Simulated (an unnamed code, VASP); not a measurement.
## CdTe in two plane-wave programs

Aim: how closely do two programs agree when they are given the same cell, functional and k mesh?

Main program and level: unnamed code; plane waves, with VASP 6.6.1 beside it; zone-centre phonons at PBEsol with D3(BJ) and relaxation of cell and atoms at HSE06.

### 1. Set-up

The structure is cubic, space group F-43m (No. 216). Conventional cell: a = 6.416 Å, b = 6.416 Å, c = 6.416 Å, α = 90.00°, β = 90.00°, γ = 90.00°. Nearest to Te lie 4 Cd at 2.78 Å. Cd has 4 Te at 2.78 Å nearest. Farther neighbours and most contacts between anions are not listed.

### 2. VASP: zone-centre phonons, PBEsol with D3(BJ)

Second derivatives magnify differences that forces hide, and they need a tight electronic threshold.

Lines of VASP's logs that name or quote its potential files are left out.

INCAR

```
SYSTEM = CdTe
PREC = Accurate
ENCUT = 450
EDIFF = 1E-08
NELM = 100
ISMEAR = 0
SIGMA = 0.03
LREAL = .FALSE.
ALGO = Normal
GGA = PS
IVDW = 12
NBANDS = 15
LORBIT = 11
LWAVE = .FALSE.
LCHARG = .FALSE.
KPAR = 2
IBRION = 6
NFREE = 2
POTIM = 0.015
NSW = 1
ISIF = 2
```

POSCAR

```
CdTe
1.0
    0.0000000000      3.2078833395      3.2078833395
    3.2078833395      0.0000000000      3.2078833395
    3.2078833395      3.2078833395      0.0000000000
Te Cd
1 1
Direct
    0.7500000000      0.7500000000      0.7500000000
    0.0000000000      0.0000000000      0.0000000000
```

KPOINTS

```
Automatic mesh
0
Gamma
6 6 6
0 0 0
```

The projector-augmented-wave data sets are Te and Cd (PBE family, release 64).

Launch:

```sh
> mpirun -np 2 vasp_std
```

Numbers of over 12 decimals in the logs are rounded to 6 here.

The log of the run:

```text
[banner, memory and clock lines left out]
running    2 mpi-ranks, on    1 nodes
 distrk:  each k-point on    1 cores,    2 groups
 distr:  one band on    1 cores,    1 groups

 POSCAR found type information on POSCAR TeCd
 POSCAR found :  2 types and       2 ions
|                                                                             |
|               ----> ADVICE to this user running VASP <----                  |
|                                                                             |
|     You enforced a specific xc type in the INCAR file but a different       |
|     [... a line on the potential file left out ...]
|     I HOPE YOU KNOW WHAT YOU ARE DOING!                                     |
|                                                                             |

 LDA part: xc-table for (Slater+PW92), standard interpolation
 POSCAR, INCAR and KPOINTS ok, starting setup
 FFT: planning ... GRIDC
 FFT: planning ... GRID_SOFT
 FFT: planning ... GRID
 WAVECAR not read
 entering main loop
       N       E                     dE             d eps       ncg     rms          rms(c)
DAV:   1     0.932663943823E+02    0.93266E+02   -0.78022E+03   480   0.935E+02
DAV:   2    -0.234424118653E+01   -0.95611E+02   -0.91705E+02   543   0.239E+02
DAV:   3    -0.569667537932E+01   -0.33524E+01   -0.33476E+01   592   0.473E+01
DAV:   4    -0.572723067767E+01   -0.30555E-01   -0.30554E-01   713   0.380E+00
DAV:   5    -0.572729895529E+01   -0.68278E-04   -0.68277E-04   613   0.172E-01    0.581E+00
DAV:   6    -0.548852507101E+01    0.23877E+00   -0.46151E-01   536   0.910E+00    0.479E+00
DAV:   7    -0.547007238739E+01    0.18453E-01   -0.10891E-01   571   0.230E+00    0.190E+00
DAV:   8    -0.546915312518E+01    0.91926E-03   -0.10601E-02   543   0.126E+00    0.529E-01
DAV:   9    -0.546912726964E+01    0.25856E-04   -0.75329E-04   564   0.311E-01    0.129E-01
DAV:  10    -0.546915491665E+01   -0.27647E-04   -0.10764E-04   578   0.997E-02    0.572E-02
DAV:  11    -0.546917804827E+01   -0.23132E-04   -0.48932E-05   544   0.457E-02    0.405E-02
DAV:  12    -0.546917583691E+01    0.22114E-05   -0.43846E-06   543   0.158E-02    0.207E-02
DAV:  13    -0.546917568999E+01    0.14692E-06   -0.51038E-07   606   0.379E-03    0.125E-02
DAV:  14    -0.546917558634E+01    0.10364E-06   -0.55269E-07   530   0.566E-03    0.383E-03
DAV:  15    -0.546917557014E+01    0.16207E-07   -0.59784E-08   599   0.227E-03    0.270E-03
DAV:  16    -0.546917560410E+01   -0.33968E-07   -0.23416E-09   289   0.302E-04    0.166E-03
DAV:  17    -0.546917562789E+01   -0.23784E-07   -0.25607E-09   352   0.403E-04    0.408E-04
DAV:  18    -0.546917563124E+01   -0.33472E-08   -0.32412E-10   282   0.108E-04
   1 F= -.61606931E+01 E0= -.61606931E+01  d E =-.813572E-14
[...]
2 F= -.61601251E+01 E0= -.61601251E+01  d E =-.121886E-12
[...]
3 F= -.61601252E+01 E0= -.61601252E+01  d E =-.121824E-12
[...]
4 F= -.61601206E+01 E0= -.61601206E+01  d E =-.121666E-12
 Finite differences progress:
  Degree of freedom:   2/  2
  Displacement:        1/  2
  Total:               3/  4
 bond charge predicted
       N       E                     dE             d eps       ncg     rms          rms(c)
DAV:   1    -0.546620254903E+01    0.24008E-02   -0.62100E+00  1380   0.160E+01    0.226E-01
DAV:   2    -0.546864591945E+01   -0.24434E-02   -0.25613E-02  1758   0.121E+00    0.994E-02
DAV:   3    -0.546861788475E+01    0.28035E-04   -0.22145E-04  1709   0.120E-01    0.624E-02
DAV:   4    -0.546860244156E+01    0.15443E-04   -0.69522E-05  1660   0.548E-02    0.145E-02
DAV:   5    -0.546860340935E+01   -0.96779E-06   -0.33869E-06  1709   0.116E-02    0.523E-03
DAV:   6    -0.546860325744E+01    0.15191E-06   -0.76722E-07  1688   0.583E-03    0.264E-03
DAV:   7    -0.546860331768E+01   -0.60243E-07   -0.11107E-07  1639   0.227E-03    0.528E-04
DAV:   8    -0.546860332387E+01   -0.61877E-08   -0.72188E-09  1362   0.557E-04
   5 F= -.61601206E+01 E0= -.61601206E+01  d E =-.121943E-12
 Finite differences progress:
  Degree of freedom:   2/  2
  Displacement:        2/  2
  Total:               4/  4
```

Parts of OUTCAR (step 2):

```text
ion  position               nearest neighbor table
   1  0.750  0.750  0.750-   2 2.78   2 2.78   2 2.78   2 2.78
   2  0.000  0.000  0.000-   1 2.78   1 2.78   1 2.78   1 2.78

  LATTYP: Found a face centered cubic cell.
 ALAT       =     6.4157666790

 Subroutine GETGRP returns: Found 24 space group operations
 (whereof 24 operations were pure point group operations)

The static configuration has the point symmetry T_d .

 Found     16 irreducible k-points:

   k-points           NKPTS =     16   k-points in BZ     NKDIM =     16   number of bands    NBANDS=     15

   dimension x,y,z NGX =    32 NGY =   32 NGZ =   32
   dimension x,y,z NGXF=    64 NGYF=   64 NGZF=   64

   ENCUT  =  450.0 eV  33.07 Ry    5.75 a.u.   7.85  7.85  7.85*2*pi/ulx,y,z

   NELECT =      18.0000    total number of electrons

 k-points in reciprocal lattice and weights: Automatic mesh
   0.00000000  0.00000000  0.00000000       0.005
   0.16666667  0.00000000  0.00000000       0.037
   0.33333333  0.00000000  0.00000000       0.037
   0.50000000  0.00000000  0.00000000       0.019
   0.16666667  0.16666667  0.00000000       0.028
   0.33333333  0.16666667  0.00000000       0.111
   0.50000000  0.16666667  0.00000000       0.111
  -0.33333333  0.16666667  0.00000000       0.111
  -0.16666667  0.16666667  0.00000000       0.056
[...]
-0.33333333  0.33333333  0.16666667       0.111
  -0.33333333  0.50000000  0.16666667       0.056

 Edisp (eV)   -0.69152

 average (electrostatic) potential at core
       1 -91.0317       2 -38.7698

 E-fermi :   2.6434

 k-point     1 :       0.0000    0.0000    0.0000
  band No.  band energies     occupation
    ...
      5      -5.5884      2.00000
      6      -5.5883      2.00000
      7       2.4841      2.00000
      8       2.4966      2.00000
      9       2.5082      2.00000
     10       3.2470      0.00000
     11       7.0057      0.00000
     12       7.0155      0.00000
     13       7.0263      0.00000
     14       9.8318      0.00000
    ...

 k-point     2 :       0.1667    0.0000    0.0000
  band No.  band energies     occupation
    ...
      5      -5.5901      2.00000
      6      -5.5898      2.00000
      7       0.6702      2.00000
      8       2.2412      2.00000
      9       2.2620      2.00000
     10       4.3522      0.00000
     11       7.1570      0.00000
     12       7.3578      0.00000
     13       7.3851      0.00000
     14      10.8273      0.00000
    ...

 k-point     3 :       0.3333    0.0000    0.0000
  band No.  band energies     occupation
    ...
      5      -5.5853      2.00000
      6      -5.4995      2.00000
      7      -1.2692      2.00000
      8       1.8258      2.00000
      9       1.8549      2.00000
     10       4.3838      0.00000
     11       7.6353      0.00000
     12       7.6849      0.00000
     13       8.7423      0.00000
     14      10.4257      0.00000
    ...

 Edisp (eV)   -0.69152

  Total      -0.01109    -0.00897    -0.00897     0.00000     0.10616     0.00000
  in kB      -0.26923    -0.21764    -0.21764     0.00000     2.57614     0.00000
  external pressure =       -0.23 kB  Pullay stress =        0.00 kB

  energy-cutoff  :      450.00
  volume of cell :       66.02
      direct lattice vectors                 reciprocal lattice vectors
     0.000000000  3.207883339  3.207883339    -0.155866017  0.155866017  0.155866017
     3.207883339  0.000000000  3.207883339     0.155866017 -0.155866017  0.155866017
     3.207883339  3.207883339  0.000000000     0.155866017  0.155866017 -0.155866017

 POSITION                                       TOTAL-FORCE (eV/Angst)
 -----------------------------------------------------------------------------------
      4.81183      4.81183      4.81183        -0.075899      0.000000      0.000000
     -0.01500      0.00000      0.00000         0.075899      0.000000      0.000000
 -----------------------------------------------------------------------------------
    total drift:                                0.000425      0.000000      0.000000

  FREE ENERGIE OF THE ION-ELECTRON SYSTEM (eV)
  ---------------------------------------------------
  free  energy   TOTEN  =        -6.1601205790 eV

  energy  without entropy=       -6.1601205790  energy(sigma->0) =       -6.16012058

 Eigenvectors and eigenvalues of the dynamical matrix
 ----------------------------------------------------

   1 f  =    4.547629 THz    28.573593 2PiTHz  151.692562 cm-1    18.807472 meV
             X         Y         Z           dx          dy          dz
      4.811825  4.811825  4.811825    -0.683834   -0.000000    0.000000
      0.000000  0.000000  0.000000     0.729637    0.000000   -0.000000

   2 f  =    4.547629 THz    28.573593 2PiTHz  151.692562 cm-1    18.807472 meV
             X         Y         Z           dx          dy          dz
      4.811825  4.811825  4.811825     0.000000   -0.683834   -0.000000
      0.000000  0.000000  0.000000    -0.000000    0.729637   -0.000000

   3 f  =    4.547629 THz    28.573593 2PiTHz  151.692562 cm-1    18.807472 meV
             X         Y         Z           dx          dy          dz
      4.811825  4.811825  4.811825     0.000000    0.000000   -0.683834
      0.000000  0.000000  0.000000     0.000000    0.000000    0.729637

   4 f/i=    0.003319 THz     0.020853 2PiTHz    0.110703 cm-1     0.013725 meV
             X         Y         Z           dx          dy          dz
      4.811825  4.811825  4.811825    -0.398011    0.063913    0.608172
      0.000000  0.000000  0.000000    -0.373026    0.059901    0.569994

   5 f/i=    0.003319 THz     0.020853 2PiTHz    0.110703 cm-1     0.013725 meV
             X         Y         Z           dx          dy          dz
      4.811825  4.811825  4.811825    -0.392844   -0.582829   -0.195843
      0.000000  0.000000  0.000000    -0.368183   -0.546242   -0.183549

   6 f/i=    0.003319 THz     0.020853 2PiTHz    0.110703 cm-1     0.013725 meV
             X         Y         Z           dx          dy          dz
      4.811825  4.811825  4.811825    -0.468649    0.434276   -0.352340
      0.000000  0.000000  0.000000    -0.439229    0.407014   -0.330222

 ELASTIC MODULI CONTR FROM IONIC RELAXATION (kBar)
 Direction    XX          YY          ZZ          XY          YZ          ZX
 --------------------------------------------------------------------------------
 XX          -0.0000      0.0000      0.0000      0.0000     -0.0000     -0.0000
 YY           0.0000     -0.0000     -0.0000      0.0000      0.0000     -0.0000
 ZZ           0.0000     -0.0000     -0.0000     -0.0000      0.0000     -0.0000
 XY           0.0000      0.0000     -0.0000   -240.3896      0.0000      0.0000
 YZ          -0.0000      0.0000      0.0000      0.0000   -240.3896     -0.0000
 ZX          -0.0000     -0.0000     -0.0000      0.0000     -0.0000   -240.3896
 --------------------------------------------------------------------------------

 total charge
# of ion       s       p       d       tot
------------------------------------------
    1        1.350   2.064   0.024   3.437
    2        0.478   0.337   9.526  10.342
--------------------------------------------------
tot          1.828   2.401   9.550  13.779

[... 3 further parts left out ...]
```

CONTCAR:

```
CdTe
   1.00000000000000
     0.0000000000000000    3.2078833394999999    3.2078833394999999
     3.2078833394999999    0.0000000000000000    3.2078833394999999
     3.2078833394999999    3.2078833394999999    0.0000000000000000
  Te              Cd
     1     1
Direct
     0.7500000000000000    0.7500000000000000    0.7500000000000000
     0.0023379902590750   -0.0023379902590750   -0.0023379902590750
```

### 3. The unnamed code: zone-centre phonons, PBEsol with D3(BJ)

The unnamed code runs on its default PAW (the set named soft_2) files.

The same cell, functional, mesh and smearing now go to the unnamed code, which takes its cutoff from its data sets.

input.yaml

```yaml
crystal:
  lattice:
    - [0.0, 3.2078833395, 3.2078833395]
    - [3.2078833395, 0.0, 3.2078833395]
    - [3.2078833395, 3.2078833395, 0.0]
  atoms:
    - { symbol: Te, position: [0.75, 0.75, 0.75] }
    - { symbol: Cd, position: [0.0, 0.0, 0.0] }
hamiltonian:
  xc: pbesol
  pseudopotentials: { kind: paw }
  dispersion: d3bj
kpoints:
  mp_grid: { grid: [6, 6, 6] }
scf:
  occupations: { method: gaussian, width: 0.03 }
phonons:
  method: dfpt
  qpoints: [[0, 0, 0]]
```

Launch:

```sh
> dft run input.yaml --threads 4 --pin off --max-ram 9216MiB --backend cpu --events-out ev --progress --plain --runs-dir out
```

The log of the run:

```text
zone centre: on kpoints.mp_grid the ground state, and the responses unless they are solved on pairs of k-points, stand on 30 of the mesh's 216 k-points, reduced under 8 symmetry operations, with k and −k counted as one. Each operation leaves every solved displacement unchanged or reverses it
Engine: dft, aarch64-unknown-linux-gnu
Pseudopotentials: kind: paw
Pseudopotential: Te, paw, valence charge 16, recommended cutoff 420 eV (normal), Te.paw
Pseudopotential: Cd, paw, valence charge 20, recommended cutoff 420 eV (normal), Cd.paw
Functional definition: PBEsol
  exchange = pbesol_x
  correlation = pbesol_c
Crystal: 2 atoms, lattice volume = 66.022 Å³
Basis set: ecut = 420 eV, 1243 PW (Γ), exchange–correlation on 64×64×64 points (8 copies of the dense FFT grid, shifted against one another)
Bands: 22, of which v1, the nominal top of the filled ones, is band 18 counted from 1 (17 counted from 0)
Symmetry: 24 space group operations
k-points: 30 of 216 (irreducible under 8 space group operations, time reversal used)
Non-local potential: Te, projectors of the file, l = 0: 2, l = 1: 2, l = 2: 2, l = 3: 2
Non-local potential: Cd, projectors of the file, l = 0: 3, l = 1: 2, l = 2: 2, l = 3: 1
PAW form: soft (Blöchl's): semilocal exchange-correlation on the pseudo side does not see the compensation charge
PAW frozen core: Te, regenerated for the run's functional, and the local potential with it (the file was generated under x = pbe(κ = 0.804, μ = 0.219515), c = pbe(β = 0.066725))
PAW frozen core: Cd, regenerated for the run's functional, and the local potential with it (the file was generated under x = pbe(κ = 0.804, μ = 0.219515), c = pbe(β = 0.066725))
PAW one-centre angular grid: Te, 590 points (default); XC on 64 Gauss nodes
PAW one-centre angular grid: Cd, 590 points (default); XC on 64 Gauss nodes
Initial density: superposition of atomic densities (neutral atoms: chi_scale 0, normalization atom), corrected by the library's trained network
Initial wavefunctions: pseudopotential atomic-orbital guess
Functional: x = pbesol(κ = 0.804, μ = 0.123457), c = pbesol(β = 0.046)
SCF iter   1: F=—  HF=-15087.021798 eV  |F-HF|=—  |Δ(HF+E_count)|=         —  Δρ=3.80e-3  dr2=1.20e-2  ethr=1.77e-3  ⟨swp⟩=6.3  Hψ=3136  notcnv=0
preconditioner: auto → none  [insulator: Δε(μ)=0.722 eV  Ē_g=11.419 eV  σ=0.030 eV  W_gap=1.00  n_scr=14 (ndim 8)  ℏωp=19.4 eV  f_vac=0.179  D(μ)=0.00/eV (n_scr^D=0)  ε∞_Penn≈3.9]
SCF iter   2: F=—  HF=-15087.017908 eV  |F-HF|=—  |Δ(HF+E_count)|=   3.89e-3  Δρ=9.05e-4  dr2=3.02e-4  ethr=3.32e-5  ⟨swp⟩=2.7  Hψ=1477  notcnv=0
SCF iter   3: F=—  HF=-15087.018075 eV  |F-HF|=—  |Δ(HF+E_count)|=   1.66e-4  Δρ=4.24e-4  dr2=7.59e-5  ethr=8.39e-7  ⟨swp⟩=2.0  Hψ=878  notcnv=0
SCF iter   4: F=—  HF=-15087.018138 eV  |F-HF|=—  |Δ(HF+E_count)|=   6.29e-5  Δρ=1.93e-4  dr2=2.54e-5  ethr=2.11e-7  ⟨swp⟩=2.6  Hψ=1072  notcnv=0
SCF iter   5: F=—  HF=-15087.018113 eV  |F-HF|=—  |Δ(HF+E_count)|=   2.42e-5  Δρ=2.22e-5  dr2=1.92e-7  ethr=7.05e-8  ⟨swp⟩=2.0  Hψ=903  notcnv=0
SCF iter   6: F=—  HF=-15087.018117 eV  |F-HF|=—  |Δ(HF+E_count)|=   3.65e-6  Δρ=7.44e-6  dr2=2.09e-8  ethr=5.34e-10  ⟨swp⟩=2.0  Hψ=1086  notcnv=0
SCF iter   7: F=—  HF=-15087.018117 eV  |F-HF|=—  |Δ(HF+E_count)|=   1.34e-8  Δρ=2.07e-6  dr2=1.60e-9  ethr=5.80e-11  ⟨swp⟩=2.0  Hψ=1016  notcnv=0
SCF iter   8: F=—  HF=-15087.018117 eV  |F-HF|=—  |Δ(HF+E_count)|=  1.75e-10  Δρ=1.68e-7  dr2=1.09e-11  ethr=4.45e-12  ⟨swp⟩=2.0  Hψ=1080  notcnv=0
SCF iter   9: F=-15087.018117 eV  HF=-15087.018117 eV  |F-HF|=5.46e-12  |Δ(HF+E_count)|=  7.28e-12  Δρ=2.30e-8  dr2=1.78e-13  ethr=1.00e-12  ⟨swp⟩=6.0  Hψ=2774  notcnv=0
SCF 1 converged in 9 iterations: F = -15087.018117 eV  dr2 = 1.78e-13
  greatest PAW one-centre occupation: 1.000 electrons in one spin orbital (limit 2), on the Cd atom at site 1 (counted from 0), in its partial waves of l = 0
DFPT response loops at Γ: preconditioner auto → none (the input reference at scf.mixing.eps_inf says where Resta's filter doesn't serve); β = 0.50; Broyden in place of MSR1
SCF converged after 9 iterations
Free energy (F): -15087.018117 eV
Harris-Foulkes:  -15087.018117 eV  (|F-HF|=5.46e-12)
Internal energy: -15087.018117 eV  (E = F + TS)
E sigma→0 (E₀):  -15087.018117 eV
Fermi energy:    8.135741 eV
--- Per-component energies (eV) ---
  E_band       = -780.869024
  E_kinetic    = 686.480575
  E_local      = -5356.202750  (includes V_loc(G=0)·N_el)
  E_nonlocal   = -271.218820
  E_hartree    = 2702.951172
  E_xc         = -299.039128
  E_vxc        = -325.527239  (∫ρ·V_xc dr)
  E_paw        = -8598.823402  (= ΣΔE_a)
  E_vpaw       = -920.302986  (= ΣTr[D̂ρ^β])
  E_aug_tail   = -0.000164  (compensation charges beyond the density's cutoff)
  E_ewald      = -3951.190660
  E_disp       = -0.691716  (pairwise vdW)
  E_core_change = 0.716775  (= ΣΔE_core)
  E_smearing   = -0.000000  (= −TS)
  E_closure    = 0.000000  (closes the sum)
  Σ components = -15087.018117   (vs F -15087.018117, Δ=0.00e0)
--- Band table (eV; the first three rows and the last of 30) ---
  k-point 0: bands = [... 14 lower, -0.3125, 7.7614, 7.7614, 7.7614, 8.5088, 12.3043, 12.3043, 12.3043]
  k-point 1: bands = [... 14 lower, -0.3140, 5.9514, 7.5161, 7.5161, 9.6100, 12.4239, 12.6587, 12.6587]
  k-point 2: bands = [... 14 lower, -0.2210, 4.0206, 7.1095, 7.1095, 9.6427, 12.9449, 12.9449, 13.9878]
  k-point 29: bands = [... 14 lower, 0.2743, 3.3599, 5.4065, 5.4888, 11.4272, 11.4766, 14.4354, 14.7130]
--- Phonons (Γ-DFPT): 2 representative perturbations + reference, on 30 of 216 k-points (Σ response iterations 7) ---
  k mesh reduced under 8 symmetry operations, with k and −k counted as one. Each operation leaves every solved displacement unchanged or reverses it
  ASR residual: 8.878e-5 → 0.000e0 eV/Å²; symmetrization residual: 1.663e-5 eV/Å²
  pairwise dispersion correction: d3bj (s6 = 1.0, s8 = 2.9491, a1 = 0.4466, a2_bohr = 6.1742), with the weights of each atom's references fixed at the reference crystal's, and the forces and stress that the weights' published response gives there kept as a pressure on the atom's counted neighbours (hamiltonian.dispersion)
  ASR residual per site (eV/Å²): 8.88e-5 2.22e-5
  Γ frequencies (cm⁻¹): 0.00 0.00 0.00 149.89 149.89 149.89
  non-analytic LO–TO correction: not included (Born effective charges unavailable; polar crystals: no LO–TO splitting at Γ)
--- Phonons (arbitrary-q DFPT): 1 explicit q-point ---
  q = [0, 0, 0] (of the zone-centre solve; hermiticity 6.74e-6, symmetrization 7.37e-13): -0.00 -0.00 0.00 149.89 149.89 149.89
  sum rule: each row above includes the acoustic sum rule's correction from the zone centre's row sums; it moved no ω² by more than (0.43 cm⁻¹)²
```

Run time: 4.4 s. Hardware: 4 threads of Arm Neoverse V1, shared host; peak memory 0.48 GiB.

In the SCF lines HF is the Harris–Foulkes energy and dr2 the Hartree energy of the density residual, in eV; the loop may stop once dr2 is under the threshold and the program's other checks hold. Hψ counts applications of the Hamiltonian.

### 4. Comparison

Known differences besides the PAW data sets themselves: the data sets hold 36 valence electrons in the unnamed code (default PAW (the set named soft_2) files) and 18 in VASP; the cutoff is 420 eV in the unnamed code and 450 eV in VASP; the unnamed code makes its cores anew for this functional, VASP keeps those of its PBE data sets; VASP leaves aspherical gradient terms in its spheres out (LASPH is not set), the unnamed code keeps them; the unnamed code takes the dispersion share of the force constants at frozen C6 weights, VASP differentiates the full forces; VASP uses finite displacements, the unnamed code perturbation theory. Total energies have different zeros and are not compared.

Both answers:

| quantity | unnamed code | VASP | difference |
| --- | --- | --- | --- |
| mode 4 to 6 (cm⁻¹) | 149.9 | 151.7 | -1.19 % |

(Part 1 of 2 ends here.)

[Lines on the potential files, build, host, timing and source positions are cut from VASP's logs without a mark.]

[Logs are printed without paths, hosts, clocks, repeated set-up lines and the standing remarks that a program may print on its own settings, such as how far it seeks lower states.]

[Hosts, paths, dates, database ids (printed as entryN), source tags and the programs' standing remarks are cut or masked in the printed files.]
